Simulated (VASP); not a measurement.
# Nb2AlC (P6_3/mmc) in VASP: a series of runs

Runs on Nb2AlC. Level: PBEsol. Tasks: relaxation of shape and atoms at fixed volume.

Everything below comes from runs of VASP 6.6.1. Logs are shortened: lines on timing, memory, paths and dates and some standing lists are left out, and cuts for length are marked.

## 1. The cell of the first run

It takes space group P6_3/mmc (No. 194, hexagonal). The conventional cell has a = 2.960 Å, b = 2.960 Å, c = 13.283 Å, α = 90.00°, β = 90.00°, γ = 120.00°. Within 3.6 Å of Al (site symmetry -6m2) lie 6 Nb at 2.71 Å and 6 Al at 2.96 Å. Within 2.8 Å of Nb (site symmetry 3m) lie 3 C at 2.10 Å and 3 Al at 2.71 Å. Within 2.8 Å of C (site symmetry -3m) lie 6 Nb at 2.10 Å.

## 2. Relaxation of shape and atoms at fixed volume, PBEsol (volume scaled by 0.88)

Input file INCAR:

```
ALGO     = Normal         # electronic algorithm
EDIFF    = 1E-6           # SCF threshold, eV
EDIFFG   = -0.01          # ionic threshold
ENCUT    = 600            # plane-wave cutoff, eV
GGA      = PS             # functional
IBRION   = 2              # ionic algorithm
ISIF     = 4              # what is computed and relaxed
ISMEAR   = 0              # smearing method
LASPH    = True           # aspherical terms in the spheres
LCHARG   = False          # write CHGCAR
LREAL    = False          # projectors in reciprocal space
LWAVE    = False          # write WAVECAR
NELM     = 100            # most SCF steps
NSW      = 50             # ionic steps
PREC     = Accurate       # precision mode
SIGMA    = 0.1            # smearing width, eV
```

Input file KPOINTS:

```
k-points
0
Gamma
  12 12 4
```

Input file POSCAR:

```
Nb2AlC
1.0
    2.9604412149      0.0000000000      0.0000000000
   -1.4802206074      2.5638172985      0.0000000000
    0.0000000000      0.0000000000     13.2827787213
Al Nb C
2 4 2
Direct
    0.3333333333      0.6666666667      0.7500000000
    0.6666666667      0.3333333333      0.2500000000
    0.3333333333      0.6666666667      0.0917951921
    0.6666666667      0.3333333333      0.5917951921
    0.6666666667      0.3333333333      0.9082048079
    0.3333333333      0.6666666667      0.4082048079
    0.0000000000      0.0000000000      0.0000000000
    0.0000000000      0.0000000000      0.5000000000
```

Potentials or basis: VASP PAW PBE potentials, release 64 (Al, Nb_sv, C).

Launch:

```bash
$ cat potpaw_PBE.64/Al/POTCAR potpaw_PBE.64/Nb_sv/POTCAR potpaw_PBE.64/C/POTCAR > POTCAR
$ mpirun -np 1 vasp_std > vasp.out
```

OUTCAR:

```text
EDIFF = 1E-6
   EDIFFG = -0.01
   ENCUT = 600
   GGA = PS
   IBRION = 2
   ISIF = 4
   ISMEAR = 0
   LASPH = True
   LREAL = False
   NELM = 100
   NSW = 50
   PREC = Accurate

 ion  position               nearest neighbor table
   1  0.333  0.667  0.750-   4 2.71   5 2.71   4 2.71   5 2.71   4 2.71   5 2.71
   2  0.667  0.333  0.250-   3 2.71   6 2.71   3 2.71   6 2.71   3 2.71   6 2.71
   3  0.333  0.667  0.092-   7 2.10   7 2.10   7 2.10   2 2.71   2 2.71   2 2.71   5 2.98   5 2.98
                             5 2.98
   4  0.667  0.333  0.592-   8 2.10   8 2.10   8 2.10   1 2.71   1 2.71   1 2.71   6 2.98   6 2.98
                             6 2.98
   5  0.667  0.333  0.908-   7 2.10   7 2.10   7 2.10   1 2.71   1 2.71   1 2.71   3 2.98   3 2.98
                             3 2.98
   6  0.333  0.667  0.408-   8 2.10   8 2.10   8 2.10   2 2.71   2 2.71   2 2.71   4 2.98   4 2.98
                             4 2.98
   7  0.000  0.000  0.000-   3 2.10   5 2.10   3 2.10   5 2.10   5 2.10   3 2.10
   8  0.000  0.000  0.500-   4 2.10   6 2.10   6 2.10   4 2.10   4 2.10   6 2.10

  LATTYP: Found a hexagonal cell.
 ALAT       =     2.9604412149
 C/A-ratio  =     4.4867564519

  Lattice vectors:

 A1 = (   2.9604412149,   0.0000000000,   0.0000000000)
 A2 = (  -1.4802206074,   2.5638172985,   0.0000000000)
 A3 = (   0.0000000000,   0.0000000000,  13.2827787213)

Analysis of symmetry for initial positions (statically):
=====================================================================
 Subroutine PRICEL returns:
 Original cell was already a primitive cell.

 Routine SETGRP: Setting up the symmetry group for a
 hexagonal supercell.

 Subroutine GETGRP returns: Found 24 space group operations
 (whereof 12 operations were pure point group operations)
 out of a pool of 24 trial point group operations.

The static configuration has the point symmetry D_3d.
 The point group associated with its full space group is D_6h.

Analysis of symmetry for dynamics (positions and initial velocities):
=====================================================================
 Subroutine PRICEL returns:
 Original cell was already a primitive cell.

 Routine SETGRP: Setting up the symmetry group for a
 hexagonal supercell.

 Subroutine GETGRP returns: Found 24 space group operations
 (whereof 12 operations were pure point group operations)
 out of a pool of 24 trial point group operations.

The dynamic configuration has the point symmetry D_3d.
 The point group associated with its full space group is D_6h.

 Subroutine INISYM returns: Found 24 space group operations
 (whereof 12 operations are pure point group operations),
 and found     1 'primitive' translations

[... 116 lines left out ...]
   PSTRESS=    0.0 pullay stress
   NELECT =      66.0000    total number of electrons
   NUPDOWN=      -1.0000    fix difference up-down
   EMIN   =  10.00;   EMAX   =-10.00  energy-range for DOS
   EFERMI =   0.00;   METHOD = LEGACY
   ISMEAR =     0;   SIGMA  =   0.10  broadening in eV -4-tet -1-fermi 0-gaus
   EFERMI_NEDOS =   21; number of points for ismear=-14 and -15
   IALGO  =     38    algorithm
   IMIX   =      4    mixing-type and parameters
     AMIX     =   0.40;   BMIX     =  1.00
     AMIX_MAG =   1.60;   BMIX_MAG =  1.00
  volume/ion in A,a.u.               =      12.60        85.04
  Fermi-wavevector in a.u.,A,eV,Ry     =   1.421495  2.686236 27.492584  2.020648
  Thomas-Fermi vector in A             =   2.542299
   LORBIT       =      0    0 simple, 1 ext, 2 COOP (PROOUT), +10 PAW based schemes
   GGA     = PS    functional components
   LHFCALC =     F    Hartree Fock is set to
   AEXX    =    0.0000 exact exchange contribution
   IVDW    =     0    specifies the selected vdW correction
   LEPSILON=     F    determine dielectric tensor
   LRPA    =     F    only Hartree local field effects (RPA)
 conjugate gradient relaxation of ions
 non-spin polarized calculation
 Gauss-broadening in eV      SIGMA  =   0.10
  energy-cutoff  :      600.00
  volume of cell :      100.82
 maximum number of plane-waves:      3392
 NGX is ok and might be reduce to    24
   NGX = 11   NGY = 11   NGZ = 53

--------------------------------------- Ionic step        1  -------------------------------------------

 number of electron      66.0000003 magnetization

 Free energy of the ion-electron system (eV)
  ---------------------------------------------------
  ext. energy  EPLUGINS =         0.00000000
  ---------------------------------------------------
  free energy    TOTEN  =       -74.79417691 eV

  energy without entropy =      -74.78471584  energy(sigma->0) =      -74.78944637

------------------------ aborting loop because EDIFF is reached ----------------------------------------

  FORCE on cell =-STRESS in cart. coord.  units (eV):
  Direction    XX          YY          ZZ          XY          YZ          ZX
  --------------------------------------------------------------------------------------
  -------------------------------------------------------------------------------------
  Total       20.0386217     20.0386217     20.4958304      0.0000000     -0.0000000      0.0000000
  in kB      318.4534624    318.4534624    325.7194163      0.0000000     -0.0000000      0.0000000
  external PRESSURE =     320.8754470 kB  Pullay stress =       0.0000000 kB
[... 71 lines left out ...]
--------------------------------------- Ionic step        3  -------------------------------------------

 number of electron      66.0000004 magnetization

 Free energy of the ion-electron system (eV)
  ---------------------------------------------------
  ext. energy  EPLUGINS =         0.00000000
  ---------------------------------------------------
  free energy    TOTEN  =       -74.80309456 eV

  energy without entropy =      -74.79354849  energy(sigma->0) =      -74.79832152

 E-fermi :  12.1580     XC(G=0): -12.7437

 val. band max:       12.1037593135   @ k =   0.1667   0.1667   0.0000
 cond. band min:      12.1730406013   @ k =   0.1667   0.0833   0.2500
 fundamental gap:      0.0692812878
 Fermi energy:        12.1580361945

 k-point     1 :       0.0000    0.0000    0.0000
  band No.  band energies     occupation
      1     -42.5997      2.00000
      2     -42.5991      2.00000
      3     -42.4878      2.00000
      4     -42.4872      2.00000
      5     -19.3225      2.00000
      6     -19.3045      2.00000
[... 997 lines left out ...]
     38      14.5315      0.00000
     39      14.8066      0.00000

 [... further k-points ...]
[... 5 lines left out ...]
  --------------------------------------------------------------------------------------
  -------------------------------------------------------------------------------------
  Total       19.6277948     19.6277948     19.6118660      0.0000000     -0.0000000      0.0000000
  in kB      311.9246078    311.9246078    311.6714686      0.0000000     -0.0000000      0.0000000
  external PRESSURE =     311.8402280 kB  Pullay stress =       0.0000000 kB
[... 23 lines left out ...]
  FREE ENERGIE OF THE ION-ELECTRON SYSTEM (eV)
  ---------------------------------------------------
  free  energy   TOTEN  =       -74.8030945596 eV

  energy  without entropy=      -74.7935484884  energy(sigma->0) =      -74.79832152

 reached required accuracy - stopping structural energy minimisation
```

OSZICAR:

```text
N       E                     dE             d eps       ncg     rms          rms(c)
DAV:   1     0.885605476487E+03    0.88561E+03   -0.38110E+04  4446   0.194E+03
DAV:   2     0.108164205985E+01   -0.88452E+03   -0.86447E+03  5294   0.741E+02
[... 25 lines left out ...]
DAV:   1    -0.747945932704E+02    0.28662E-02   -0.14228E+00  5238   0.950E+00    0.320E-01
DAV:   2    -0.748034961141E+02   -0.89028E-02   -0.97797E-02  5676   0.236E+00    0.145E-01
DAV:   3    -0.748031606582E+02    0.33546E-03   -0.47271E-03  6870   0.490E-01    0.860E-02
DAV:   4    -0.748031016031E+02    0.59055E-04   -0.64964E-04  6957   0.163E-01    0.348E-02
DAV:   5    -0.748030945494E+02    0.70537E-05   -0.11374E-04  6310   0.589E-02    0.111E-02
DAV:   6    -0.748030949385E+02   -0.38913E-06   -0.21243E-05  6700   0.311E-02    0.506E-03
DAV:   7    -0.748030945596E+02    0.37885E-06   -0.29127E-06  4156   0.158E-02
   3 F= -.74803095E+02 E0= -.74798322E+02  d E =-.891765E-02
```

CONTCAR:

```text
Nb2AlC
   1.00000000000000
     2.9589289551534841    0.0000000000038798    0.0000000000000000
    -1.4794644775234076    2.5625076431386007    0.0000000000000000
     0.0000000000000000   -0.0000000000000000   13.2963594087520871
  Al              Nb              C
     2     4     2
Direct
     0.3333333332999970    0.6666666667000030    0.7500000000000000
     0.6666666667000030    0.3333333332999970    0.2500000000000000
     0.3333333332999970    0.6666666667000030    0.0926098005310155
     0.6666666667000030    0.3333333332999970    0.5926098005310155
     0.6666666667000030    0.3333333332999970    0.9073901994689845
     0.3333333332999970    0.6666666667000030    0.4073901994689845
     0.0000000000000000    0.0000000000000000    1.0000000000000000
     0.0000000000000000    0.0000000000000000    0.5000000000000000

  0.00000000E+00  0.00000000E+00  0.00000000E+00
  0.00000000E+00  0.00000000E+00  0.00000000E+00
  0.00000000E+00  0.00000000E+00  0.00000000E+00
  0.00000000E+00  0.00000000E+00  0.00000000E+00
  0.00000000E+00  0.00000000E+00  0.00000000E+00
  0.00000000E+00  0.00000000E+00  0.00000000E+00
  0.00000000E+00  0.00000000E+00  0.00000000E+00
  0.00000000E+00  0.00000000E+00  0.00000000E+00
```

Run time: 14 min. Hardware: 1 thread of Oxide Virtual Turin-like, shared host; peak memory 0.36 GiB.

What came out:

| Property | Result |
| --- | --- |
| Free energy | -74.8031 eV |
| Energy gained by relaxing | 1.1 meV/atom |
| Ionic steps | 3 |
| Pressure after relaxing | 31.2 GPa |
| Band gap on the k mesh | zero (band 33 reaches 13.82 eV, above the bottom of band 34 at 11.00 eV) |

Forces on the atoms (eV/Å):
```
Al   0.000  0.000  0.000
Al   0.000  0.000  0.000
Nb   0.000  0.000  0.002
Nb   0.000  0.000  0.002
Nb   0.000  0.000 -0.002
Nb   0.000  0.000 -0.002
C    0.000  0.000  0.000
C    0.000  0.000  0.000
```

Step by step:
| step | energy change (eV) | largest force (eV/Å) | pressure (GPa) | volume (Å³) |
| --- | --- | --- | --- | --- |
| 1 | 0.0000 | 0.4027 | 32.09 | 100.82 |
| 2 | -0.0033 | 0.3161 | 30.52 | 100.82 |
| 3 | -0.0089 | 0.0020 | 31.18 | 100.82 |

Final structure:
```
Al Nb C
1.0
     2.95893    0.00000    0.00000
    -1.47946    2.56251    0.00000
     0.00000    0.00000   13.29636
Al Nb C
2 4 2
Direct
  0.33333 0.66667 0.75000
  0.66667 0.33333 0.25000
  0.33333 0.66667 0.09261
  0.66667 0.33333 0.59261
  0.66667 0.33333 0.90739
  0.33333 0.66667 0.40739
  0.00000 0.00000 0.00000
  0.00000 0.00000 0.50000
```

Levels at points of the mesh, in eV from the Fermi level:
```
           k point  band 30  band 31  band 32  band 33  band 34  band 35  band 36  band 37
(0.00, 0.00, 0.00)    -1.11    -0.34    -0.34    -0.30    -0.30     1.30     1.30     1.45
(0.50, 0.00, 0.00)    -2.71    -1.28    -1.13     1.35     1.59     1.61     1.80     2.19
(0.00, 0.00, 0.50)    -1.31    -0.32    -0.32    -0.32    -0.32     1.37     1.37     1.37
(0.50, 0.00, 0.50)    -3.11    -1.20    -1.20     1.66     1.66     1.85     1.85     2.01
```

Caveat: the cell differs from its parent crystal (volume scaled by 0.88); the PAW data sets were made with another functional, which shifts forces and pressure a little.

## 3. Relaxation of shape and atoms at fixed volume, PBEsol (volume scaled by 0.91)

Input file INCAR:

```
SYSTEM = Nb2AlC
PREC = Accurate
ENCUT = 600
EDIFF = 1E-7
ISMEAR = 0
SIGMA = 0.1
LREAL = .False.
LASPH = .True.
NELM = 60
ALGO = Normal
ISIF = 4
LWAVE = .False.
LCHARG = .False.
GGA = PS
IBRION = 2
NSW = 50
EDIFFG = -0.01
```

Input file KPOINTS:

```
regular mesh
0
Gamma
  12 12 4
  0 0 0
```

Input file POSCAR:

```
Nb2AlC
1.0
    2.9941105892      0.0000000000      0.0000000000
   -1.4970552946      2.5929758320      0.0000000000
    0.0000000000      0.0000000000     13.4284184801
Al Nb C
2 4 2
Direct
    0.3333333333      0.6666666667      0.7500000000
    0.6666666667      0.3333333333      0.2500000000
    0.3333333333      0.6666666667      0.0908953466
    0.6666666667      0.3333333333      0.5908953466
    0.6666666667      0.3333333333      0.9091046534
    0.3333333333      0.6666666667      0.4091046534
    0.0000000000      0.0000000000      0.0000000000
    0.0000000000      0.0000000000      0.5000000000
```

Potentials or basis: VASP PAW PBE potentials, release 64 (Al, Nb_sv, C).

Launch:

```bash
$ cat potpaw_PBE.64/Al/POTCAR potpaw_PBE.64/Nb_sv/POTCAR potpaw_PBE.64/C/POTCAR > POTCAR
$ mpirun -np 1 vasp_std > vasp.out
```

It took 15 min on 1 thread of Oxide Virtual Turin-like, shared host; peak memory 0.36 GiB.

The run converged. Its results:

| Property | Result |
| --- | --- |
| Free energy | -75.3665 eV |
| Energy gained by relaxing | 1.1 meV/atom |
| Ionic steps | 3 |
| Pressure after relaxing | 21.3 GPa |
| Band gap on the k mesh | zero (band 33 reaches 13.36 eV, above the bottom of band 34 at 10.59 eV) |

Step by step:
```csv
step,energy change (eV),largest force (eV/Å),pressure (GPa),volume (Å³)
1,0.0000,0.3845,22.23,104.25
2,-0.0051,0.2486,20.80,104.25
3,-0.0088,0.0003,21.35,104.25
```

Final structure:
```
Al Nb C
1.0
     2.99259    0.00000    0.00000
    -1.49630    2.59166    0.00000
     0.00000    0.00000   13.44206
Al Nb C
2 4 2
Cartesian
  0.0000 1.7278 10.0815
  1.4963 0.8639 3.3605
  0.0000 1.7278 1.2331
  1.4963 0.8639 7.9541
  1.4963 0.8639 12.2090
  0.0000 1.7278 5.4879
  0.0000 0.0000 0.0000
  0.0000 0.0000 6.7210
```

Levels at points of the mesh, in eV from the Fermi level:
```csv
k point,band 30,band 31,band 32,band 33,band 34,band 35,band 36,band 37
"(0.00, 0.00, 0.00)",-1.08,-0.34,-0.34,-0.30,-0.30,1.24,1.24,1.38
"(0.50, 0.00, 0.00)",-2.68,-1.31,-1.18,1.28,1.59,1.63,1.82,2.14
"(0.00, 0.00, 0.50)",-1.29,-0.32,-0.32,-0.32,-0.32,1.30,1.30,1.30
"(0.50, 0.00, 0.50)",-3.04,-1.25,-1.25,1.67,1.67,1.82,1.82,1.94
```

Caveat: the cell differs from its parent crystal (volume scaled by 0.91); the PAW data sets were made with another functional, which shifts forces and pressure a little.
